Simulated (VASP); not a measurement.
Here is a VASP 6.6.1 calculation.

File INCAR:

```
ALGO = Normal
EDIFF = 1E-6
ENCUT = 520
GGA = PE
ISIF = 2
ISMEAR = 0
ISPIN = 2
LASPH = T
LCHARG = F
LMAXMIX = 4
LORBIT = 11
LREAL = F
LWAVE = F
MAGMOM = 0 3 3 0 0
NBANDS = 32
NELM = 150
PREC = Accurate
SIGMA = 0.1
```

KPOINTS

```
k-points
0
Gamma
  6 6 6
```

The input POSCAR:

```
CsCo2S2
1.0
   -1.8828740000      1.8828740000      7.3679820000
    1.8828740000     -1.8828740000      7.3679820000
    1.8828740000      1.8828740000     -7.3679820000
Cs Co S
1 2 2
Direct
    0.0000000000      0.0000000000      0.0000000000
    0.7500000000      0.2500000000      0.5000000000
    0.2500000000      0.7500000000      0.5000000000
    0.3434560000      0.3434560000      0.0000000000
    0.6565440000      0.6565440000      0.0000000000
```

Potentials or basis: VASP PAW PBE potentials, release 64 (Cs_sv, Co, S).

Run with:

```bash
$ cat potpaw_PBE.64/Cs_sv/POTCAR potpaw_PBE.64/Co/POTCAR potpaw_PBE.64/S/POTCAR > POTCAR
$ mpirun -np 1 vasp_std > vasp.out
```

(1) Predict the net moment.

(2) Predict the site moments.

(3) Predict the band gap on the k mesh.

(4) Estimate the pressure.

Answers

(1) 4.16 μB per cell.

(2) Cs +0.01; Co +1.82; S +0.14 μB.

(3) none (metal or under the smearing width).

(4) -1.9 GPa.

Caveat: the k mesh is coarse (spacing up to 0.39 Å⁻¹), so the values aren't converged.

The PBE single point behind this (5 atoms in its input) needed 7.3 min (wall time) on one MPI rank of Intel Xeon Platinum 8559C (Emerald Rapids). The host was shared with other jobs.
